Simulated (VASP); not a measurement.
# NbRu, self-consistent run: which settings are enough?

NbRu, P1 (no. 1), 36 atoms in the cell. PBEsol; PAW potentials Ru_pv, Nb_sv (PBE set). VASP 6.6.1.

Wanted: energy within 2 meV/atom; forces within 0.01 eV/Å.

What the run is for: forces in a large cell; Accuracy asked: standard; Cell repeated: 3 × 3 × 2.

POSCAR:
```
NbRu
1.0
    9.5520000000      0.0000000000      0.0000000000
    0.0000000000      9.5520000000      0.0000000000
    0.0000000000      0.0000000000      6.3680000000
Ru Nb
18 18
Direct
    0.1714760000      0.1724860000      0.2490780000
    0.1607200000      0.1694690000      0.7476050000
    0.1679410000      0.4999760000      0.2525650000
    0.1710870000      0.5022830000      0.7515160000
    0.1668780000      0.8299470000      0.2532420000
    0.1686430000      0.8347940000      0.7509270000
    0.4968580000      0.1711740000      0.2528760000
    0.5030940000      0.1684460000      0.7492980000
    0.5017160000      0.5046870000      0.2557190000
    0.4980010000      0.5021090000      0.7431550000
    0.5024970000      0.8284350000      0.2530330000
    0.4990360000      0.8267190000      0.7439750000
    0.8337810000      0.1720540000      0.2537630000
    0.8317630000      0.1630850000      0.7452030000
    0.8335000000      0.4994520000      0.2438380000
[... 8 lines left out ...]
   -0.0078810000      0.6596160000      0.4993300000
    0.3317710000     -0.0016410000      0.0026820000
    0.3376300000     -0.0052580000      0.4980380000
    0.3311350000      0.3314130000     -0.0010720000
    0.3346330000      0.3351570000      0.5082460000
    0.3296640000      0.6693280000      0.0018480000
    0.3321980000      0.6606460000      0.5030560000
    0.6628300000      0.0057020000     -0.0098460000
    0.6717350000     -0.0019050000      0.5068570000
    0.6667790000      0.3330650000      0.0021080000
    0.6677200000      0.3334820000      0.4974910000
    0.6650110000      0.6648160000      0.0016960000
    0.6641040000      0.6654580000      0.5003940000
```

The series start from Plane-wave cutoff (eV): 340; Projection operators (LREAL): Auto, ROPT -0.00025; Parallel layout: defaults; Program: vasp_std; Electronic algorithm: ALGO=Normal; Bands a block (NSIM): NSIM=4; Data layout and linear algebra: defaults. Each series keeps the choices made before it, and each single choice may use up half of a tolerance.

## Plane-wave cutoff (eV)

| Plane-wave cutoff (eV) | Energy less reference (meV/atom) | Forces, largest deviation (eV/Å) | SCF iterations | Time (s) |
|---|---|---|---|---|
| 270 | 5.3 | 0.018 | 30 | 66 |
| 300 | 4.2 | 0.024 | 29 | 50 |
| 340 | 4.5 | 0.012 | 29 | 84 |
| 380 | 3.5 | 0.009 | 31 | 65 |
| 470 (reference) | 0.0 | 0.000 | 29 | 87 |

Chosen: 470; the next looser run is off by more than half of the tolerance, so convergence isn't shown beyond this value.

## Projection operators (LREAL)

| Projection operators (LREAL) | Energy less reference (meV/atom) | Forces, largest deviation (eV/Å) | SCF iterations | Time (s) |
|---|---|---|---|---|
| Auto, ROPT -0.005 | 7.9 | 0.148 | 31 | 80 |
| Auto, ROPT -0.002 | 1.8 | 0.053 | 29 | 80 |
| Auto, ROPT -0.001 | -0.2 | 0.017 | 29 | 78 |
| Auto, ROPT -0.0005 | 0.0 | 0.018 | 29 | 71 |
| Auto, ROPT -0.00025 | -0.5 | 0.004 | 29 | 87 |
| Auto, ROPT -0.0001 | -0.1 | 0.001 | 29 | 90 |
| False (reference) | 0.0 | 0.000 | 29 | 91 |

Chosen: Auto, ROPT -0.00025, the loosest value from which every tighter one stays within half of the tolerance.

## Parallel layout

| Parallel layout | Energy less reference (meV/atom) | Forces, largest deviation (eV/Å) | SCF iterations | Time (s) |
|---|---|---|---|---|
| defaults | 0.0 | 0.000 | 29 | 87 |
| NCORE=2 | 0.0 | 0.001 | 29 | 88 |
| NCORE=4 | 0.0 | 0.001 | 29 | 63 |
| NCORE=8 | 0.0 | 0.001 | 29 | 57 |
| NPAR=2 | 0.0 | 0.001 | 29 | 61 |

Chosen: NCORE=8, the fastest of those that stay within half of the tolerance.

## Program

| Program | Energy less reference (meV/atom) | Forces, largest deviation (eV/Å) | SCF iterations | Time (s) |
|---|---|---|---|---|
| vasp_std | 0.0 | 0.000 | 29 | 57 |
| vasp_gam | 0.0 | 0.001 | 30 | 42 |

Chosen: vasp_std; no other choice that stays within half of the tolerance saves 30 % of the time.

## Electronic algorithm

| Electronic algorithm | Energy less reference (meV/atom) | Forces, largest deviation (eV/Å) | SCF iterations | Time (s) |
|---|---|---|---|---|
| ALGO=Normal | 0.0 | 0.000 | 29 | 57 |
| ALGO=Fast | 0.0 | 0.001 | 39 | 51 |
| ALGO=VeryFast | 0.0 | 0.001 | 57 | 68 |
| ALGO=All ISEARCH=1 | 0.0 | 0.003 | 77 | 108 |

Chosen: ALGO=Normal.

## Bands a block (NSIM)

| Bands a block (NSIM) | Energy less reference (meV/atom) | Forces, largest deviation (eV/Å) | SCF iterations | Time (s) |
|---|---|---|---|---|
| NSIM=4 | 0.0 | 0.000 | 29 | 57 |
| NSIM=1 | 0.0 | 0.000 | 29 | 68 |
| NSIM=2 | 0.0 | 0.000 | 29 | 58 |
| NSIM=8 | 0.0 | 0.001 | 30 | 61 |
| NSIM=16 | 0.0 | 0.001 | 30 | 67 |

Chosen: NSIM=4.

## Data layout and linear algebra

| Data layout and linear algebra | Energy less reference (meV/atom) | Forces, largest deviation (eV/Å) | SCF iterations | Time (s) |
|---|---|---|---|---|
| defaults | 0.0 | 0.000 | 29 | 57 |
| LPLANE=False | 0.0 | 0.000 | 29 | 76 |
| LSCALAPACK=False | 0.0 | 0.000 | 29 | 63 |
| LSCALU=True | 0.0 | 0.000 | 29 | 56 |

Chosen: defaults.

## All choices together

| Input | Energy less reference (meV/atom) | Forces, largest deviation (eV/Å) | Time (s) |
|---|---|---|---|
| the program's defaults (naive) | 4.7 | 0.150 | 23 |
| chosen settings | -0.5 | 0.004 | 57 |
| reference settings throughout | 0.0 | 0.000 | 91 |

The chosen settings stay within the tolerance of the reference run, but the reference itself isn't shown to be converged in: Plane-wave cutoff (eV).

## The input

INCAR:
```
SYSTEM = NbRu
  ALGO = Normal
  EDIFF = 1E-6
  ENCUT = 470
  GGA = PS
  GGA_COMPAT = .FALSE.
  ISIF = 2
  ISMEAR = 1
  ISYM = 0
  LASPH = .TRUE.
  LCHARG = .FALSE.
  LREAL = Auto
  LWAVE = .FALSE.
  NCORE = 8
  NELM = 120
  NSIM = 4
  PREC = Accurate
  ROPT = -0.00025 -0.00025
  SIGMA = 0.1
```

KPOINTS:
```
k-points
0
Gamma
  1 1 1
```

Commands:
```
cat potpaw_PBE.64/Ru_pv/POTCAR potpaw_PBE.64/Nb_sv/POTCAR > POTCAR
mpirun -np 8 vasp_std > vasp.out
```

Limits: Only the k mesh 1 × 1 × 1 was run, so its error is untested.

The chosen input took VASP 6.6.1 57 s on 8 cores (Intel Xeon 6975P-C (Granite Rapids)), a shared host.

## An input that fails: Gamma-only program on a mesh of k points

VASP's message: You are using the Gamma-point-only version with more than one k-point or some other non-Gamma k-point.

k mesh: 1 × 1 × 1 becomes 2 × 2 × 2.

Changes against the starting input:
```
- NELM = 120
+ NELM = 61
- vasp_std
+ vasp_gam
(KPOINTS)
-k-points
+Automatic mesh
-  1 1 1
+  2 2 2
+  0 0 0
```
